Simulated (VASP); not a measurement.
# LuPd (Pm-3m) in VASP: notebook, part 2 of 2

VASP 6.6.1.

## Step 4: Single point, PBEsol (19.51 Å³/atom)

This run uses another cell than the first one, of 19.51 Å³/atom.

The input, INCAR:

```
SYSTEM = LuPd
ALGO = Normal ; EDIFF = 1E-7
ENCUT = 520 ; GGA = PS
ISIF = 2 ; ISMEAR = -1
LASPH = .True. ; LCHARG = .False.
LREAL = .False. ; LWAVE = .False.
NBANDS = 24 ; NELM = 100
PREC = Accurate ; SIGMA = 0.05
```

The input, KPOINTS:

```
k-points
0
Gamma
  10 10 10
  0 0 0
```

The input, POSCAR:

```
LuPd
1.0
    3.3920798463      0.0000000000      0.0000000000
    0.0000000000      3.3920798463      0.0000000000
    0.0000000000      0.0000000000      3.3920798463
Lu Pd
1 1
Direct
    0.0000000000      0.0000000000      0.0000000000
    0.5000000000      0.5000000000      0.5000000000
```

Potentials or basis: VASP PAW PBE potentials, release 64 (Lu, Pd).

Run with:

```
cat potpaw_PBE.64/Lu/POTCAR potpaw_PBE.64/Pd/POTCAR > POTCAR
mpirun -np 1 vasp_std > vasp.out
```

OUTCAR:

```text
SYSTEM = LuPd
   EDIFF = 1E-7
   ENCUT = 520
   GGA = PS
   ISIF = 2
   ISMEAR = -1
   LASPH = .True.
   LREAL = .False.
   NELM = 100
   PREC = Accurate

 ion  position               nearest neighbor table
   1  0.000  0.000  0.000-   2 2.94   2 2.94   2 2.94   2 2.94   2 2.94   2 2.94   2 2.94   2 2.94

   2  0.500  0.500  0.500-   1 2.94   1 2.94   1 2.94   1 2.94   1 2.94   1 2.94   1 2.94   1 2.94

  LATTYP: Found a simple cubic cell.
 ALAT       =     3.3920798463

  Lattice vectors:

 A1 = (   3.3920798463,   0.0000000000,   0.0000000000)
 A2 = (   0.0000000000,   3.3920798463,   0.0000000000)
 A3 = (   0.0000000000,   0.0000000000,   3.3920798463)

Analysis of symmetry for initial positions (statically):
=====================================================================
 Subroutine PRICEL returns:
 Original cell was already a primitive cell.

 Routine SETGRP: Setting up the symmetry group for a
 simple cubic supercell.

 Subroutine GETGRP returns: Found 48 space group operations
 (whereof 48 operations were pure point group operations)
 out of a pool of 48 trial point group operations.

The static configuration has the point symmetry O_h .

Analysis of symmetry for dynamics (positions and initial velocities):
=====================================================================
 Subroutine PRICEL returns:
 Original cell was already a primitive cell.

 Routine SETGRP: Setting up the symmetry group for a
 simple cubic supercell.

 Subroutine GETGRP returns: Found 48 space group operations
 (whereof 48 operations were pure point group operations)
 out of a pool of 48 trial point group operations.

The dynamic configuration has the point symmetry O_h .

 Subroutine INISYM returns: Found 48 space group operations
 (whereof 48 operations are pure point group operations),
 and found     1 'primitive' translations

----------------------------------------------------------------------------------------

                                     Primitive cell

  volume of cell :      39.0300

  direct lattice vectors                    reciprocal lattice vectors
     3.392079846  0.000000000  0.000000000     0.294804381  0.000000000  0.000000000
     0.000000000  3.392079846  0.000000000     0.000000000  0.294804381  0.000000000
     0.000000000  0.000000000  3.392079846     0.000000000  0.000000000  0.294804381

  length of vectors
     3.392079846  3.392079846  3.392079846     0.294804381  0.294804381  0.294804381

  position of ions in fractional coordinates (direct lattice)
     0.000000000  0.000000000  0.000000000
     0.500000000  0.500000000  0.500000000

  ion indices of the primitive-cell ions
   primitive index   ion index
                 1           1
                 2           2

----------------------------------------------------------------------------------------

 KPOINTS: k-points

Automatic generation of k-mesh.
 Grid dimensions read from file:
 generate k-points for:   10   10   10

 Generating k-lattice:

  Cartesian coordinates                     Fractional coordinates (reciprocal lattice)
     0.029480438  0.000000000  0.000000000     0.100000000  0.000000000  0.000000000
     0.000000000  0.029480438  0.000000000     0.000000000  0.100000000  0.000000000
     0.000000000  0.000000000  0.029480438     0.000000000  0.000000000  0.100000000

  Length of vectors
     0.029480438  0.029480438  0.029480438

  Shift w.r.t. Gamma in fractional coordinates (k-lattice)
     0.000000000  0.000000000  0.000000000

 Subroutine IBZKPT returns following result:
 ===========================================

 Found     56 irreducible k-points:

 Following reciprocal coordinates:
            Coordinates               Weight
  0.000000  0.000000  0.000000      1.000000
  0.100000  0.000000  0.000000      6.000000
  0.200000  0.000000  0.000000      6.000000
  0.300000  0.000000  0.000000      6.000000
  0.400000  0.000000  0.000000      6.000000
  0.500000  0.000000  0.000000      3.000000
[... 16 lines left out ...]
  0.200000  0.100000  0.100000     24.000000
  0.300000  0.100000  0.100000     24.000000
 [... further k-points ...]
   k-points           NKPTS =     56   k-points in BZ     NKDIM =     56   number of bands    NBANDS=     24
   number of dos      NEDOS =    301   number of ions     NIONS =      2
   total plane-waves  NPLWV =  21952
   dimension x,y,z NGX =    28 NGY =   28 NGZ =   28
   dimension x,y,z NGXF=    56 NGYF=   56 NGZF=   56
   ions per type =               1   1
   NGX,Y,Z   is equivalent  to a cutoff of  13.72, 13.72, 13.72 a.u.
   NGXF,Y,Z  is equivalent  to a cutoff of  27.45, 27.45, 27.45 a.u.
 SYSTEM =  LuPd
   PREC   = accura    normal or accurate (medium, high low for compatibility)
   ISTART =      0    job   : 0-new  1-cont  2-samecut
   ICHARG =      2    charge: 1-file 2-atom 10-const
   ISPIN  =      1    spin polarized calculation?
   LNONCOLLINEAR =      F non collinear calculations
   LSORBIT =      F    spin-orbit coupling
   LASPH  =      T    aspherical Exc in radial PAW
   ENCUT  =  520.0 eV  38.22 Ry    6.18 a.u.   6.31  6.31  6.31*2*pi/ulx,y,z
   NELM   =    100;   NELMIN=  2; NELMDL= -5     # of ELM steps
   EDIFF  = 0.1E-06   stopping-criterion for ELM
   LREAL  =      F    real-space projection
   EDIFFG = 0.1E-05   stopping-criterion for IOM
   NSW    =      0    number of steps for IOM
   IBRION =     -1    ionic relax: 0-MD 1-quasi-New 2-CG
   NFREE  =      0    steps in history (QN), initial steepest desc. (CG)
   ISIF   =      2    stress and relaxation
   ISYM   =      2    0-nonsym 1-usesym 2-fastsym
   POTIM  = 0.5000    time-step for ionic-motion
   TEBEG  =    0.0;   TEEND  =   0.0 temperature during run
   PSTRESS=    0.0 pullay stress
   NELECT =      35.0000    total number of electrons
   NUPDOWN=      -1.0000    fix difference up-down
   EMIN   =  10.00;   EMAX   =-10.00  energy-range for DOS
   EFERMI =   0.00;   METHOD = LEGACY
   ISMEAR =    -1;   SIGMA  =   0.05  broadening in eV -4-tet -1-fermi 0-gaus
   EFERMI_NEDOS =   21; number of points for ismear=-14 and -15
   IALGO  =     38    algorithm
   IMIX   =      4    mixing-type and parameters
     AMIX     =   0.40;   BMIX     =  1.00
     AMIX_MAG =   1.60;   BMIX_MAG =  1.00
  volume/ion in A,a.u.               =      19.51       131.69
  Fermi-wavevector in a.u.,A,eV,Ry     =   1.578695  2.983300 33.909481  2.492277
  Thomas-Fermi vector in A             =   2.679187
   LORBIT       =      0    0 simple, 1 ext, 2 COOP (PROOUT), +10 PAW based schemes
   GGA     = PS    functional components
   LHFCALC =     F    Hartree Fock is set to
   AEXX    =    0.0000 exact exchange contribution
   IVDW    =     0    specifies the selected vdW correction
   LEPSILON=     F    determine dielectric tensor
   LRPA    =     F    only Hartree local field effects (RPA)
 non-spin polarized calculation
  energy-cutoff  :      520.00
  volume of cell :       39.03
 maximum number of plane-waves:      1068
 NGX is ok and might be reduce to    28
   NGX = 13   NGY = 13   NGZ = 13

 number of electron      35.0000021 magnetization

 Free energy of the ion-electron system (eV)
  ---------------------------------------------------
  ext. energy  EPLUGINS =         0.00000000
  ---------------------------------------------------
  free energy    TOTEN  =       -12.70192496 eV

  energy without entropy =      -12.68713292  energy(sigma->0) =      -12.69452894

 E-fermi :   5.8786     XC(G=0): -12.3415

 val. band max:        5.8658909299   @ k =   0.4000   0.3000   0.0000
 cond. band min:       5.9150212957   @ k =   0.4000   0.3000   0.1000
 fundamental gap:      0.0491303658
 Fermi energy:         5.8786378236

 k-point     1 :       0.0000    0.0000    0.0000
  band No.  band energies     occupation
      1     -50.3358      2.00000
      2     -20.8839      2.00000
      3     -20.8839      2.00000
      4     -20.8839      2.00000
      5      -1.3673      2.00000
      6       0.9601      2.00000
[... 16 lines left out ...]
     23      13.2048      0.00000
     24      13.2048      0.00000
[... 598 lines left out ...]
      2     -21.1058      2.00000
      3     -20.8988      2.00000
      4     -20.8974      2.00000
      5       0.4271      2.00000
      6       0.8289      2.00000
[... 16 lines left out ...]
     23      12.5200      0.00000
     24      16.3238      0.00000

 [... further k-points ...]

------------------------ aborting loop because EDIFF is reached ----------------------------------------

  FORCE on cell =-STRESS in cart. coord.  units (eV):
  Direction    XX          YY          ZZ          XY          YZ          ZX
  --------------------------------------------------------------------------------------
  -------------------------------------------------------------------------------------
  Total        0.0390623      0.0390623      0.0390623     -0.0000000      0.0000000     -0.0000000
  in kB        1.6035063      1.6035063      1.6035063     -0.0000000      0.0000000     -0.0000000
  external PRESSURE =       1.6035063 kB  Pullay stress =       0.0000000 kB

 VOLUME and BASIS-vectors are now :
 -----------------------------------------------------------------------------
  energy-cutoff  :      520.00
  volume of cell :       39.03
      direct lattice vectors                 reciprocal lattice vectors
     3.392079846  0.000000000  0.000000000     0.294804381  0.000000000  0.000000000
     0.000000000  3.392079846  0.000000000     0.000000000  0.294804381  0.000000000
     0.000000000  0.000000000  3.392079846     0.000000000  0.000000000  0.294804381

 POSITION                                       TOTAL-FORCE (eV/Angst)
 -----------------------------------------------------------------------------------
      0.00000      0.00000      0.00000         0.000000      0.000000      0.000000
      1.69604      1.69604      1.69604         0.000000      0.000000      0.000000
 -----------------------------------------------------------------------------------
    total drift:                               -0.000000      0.000000      0.000000

  FREE ENERGIE OF THE ION-ELECTRON SYSTEM (eV)
  ---------------------------------------------------
  free  energy   TOTEN  =       -12.7019249641 eV

  energy  without entropy=      -12.6871329181  energy(sigma->0) =      -12.69452894
```

stdout:

```text
POSCAR found type information on POSCAR LuPd
 POSCAR found :  2 types and       2 ions
 scaLAPACK will be used
 -----------------------------------------------------------------------------
|                                                                             |
|                                                                             |
|     You enforced a specific xc type in the INCAR file but a different       |
|     I HOPE YOU KNOW WHAT YOU ARE DOING!                                     |
|                                                                             |
 -----------------------------------------------------------------------------

 LDA part: xc-table for (Slater+PW92), standard interpolation
 POSCAR, INCAR and KPOINTS ok, starting setup
 FFT: planning ... GRIDC
 FFT: planning ... GRID_SOFT
 FFT: planning ... GRID
 WAVECAR not read
 entering main loop
```

It took 27 s on 1 thread of Intel Xeon 6975P-C (Granite Rapids), shared host; peak memory 0.2 GiB.

Results:

```yaml
Free_energy: -12.7019 eV
Pressure: 0.2 GPa
Band_gap_on_the_k_mesh: zero (an odd number of electrons rules out a gap without spin polarisation)
```

Levels at points of the mesh, in eV from the Fermi level:
| k point | band 14 | band 15 | band 16 | band 17 | band 18 | band 19 | band 20 | band 21 |
| --- | --- | --- | --- | --- | --- | --- | --- | --- |
| (0.00, 0.00, 0.00) | -4.67 | -2.94 | -2.94 | -2.94 | 1.69 | 1.69 | 5.94 | 5.94 |
| (0.50, 0.00, 0.00) | -3.70 | -3.04 | -3.04 | -2.60 | -0.87 | 0.35 | 2.27 | 2.27 |
| (0.50, 0.50, 0.00) | -3.67 | -3.67 | -2.12 | -0.81 | 0.89 | 0.89 | 2.15 | 5.04 |
| (0.50, 0.50, 0.50) | -3.73 | -2.09 | -2.09 | -1.27 | -1.27 | -1.27 | 4.47 | 7.17 |

Caveat: the PAW data sets were made with another functional, which shifts forces and pressure a little; spin-orbit coupling is left out, which moves the levels of the heavy elements.

## Step 5: Overview

```tsv
cell	gap on the mesh (eV)	pressure (GPa)
a = 3.345 Å, 2 atoms	none	5.3
a = 3.369 Å, 2 atoms	none	2.6
a = 3.392 Å, 2 atoms	none	0.2
```

Alike in all rows: task single point; level PBEsol; potentials or basis VASP PAW PBE potentials, release 64 (Lu, Pd); no spin polarisation; k mesh 10 × 10 × 10; cutoff (eV) 520; smearing fermi-dirac 0.05 eV.

Caveats: the PAW data sets were made with another functional, which shifts forces and pressure a little; spin-orbit coupling is left out, which moves the levels of the heavy elements; the cell stands under pressure (at least some runs).

Absolute energies hang on the potentials; compare differences alone.

The gap in the log of VASP goes by the Fermi energy; the results here count the filled bands.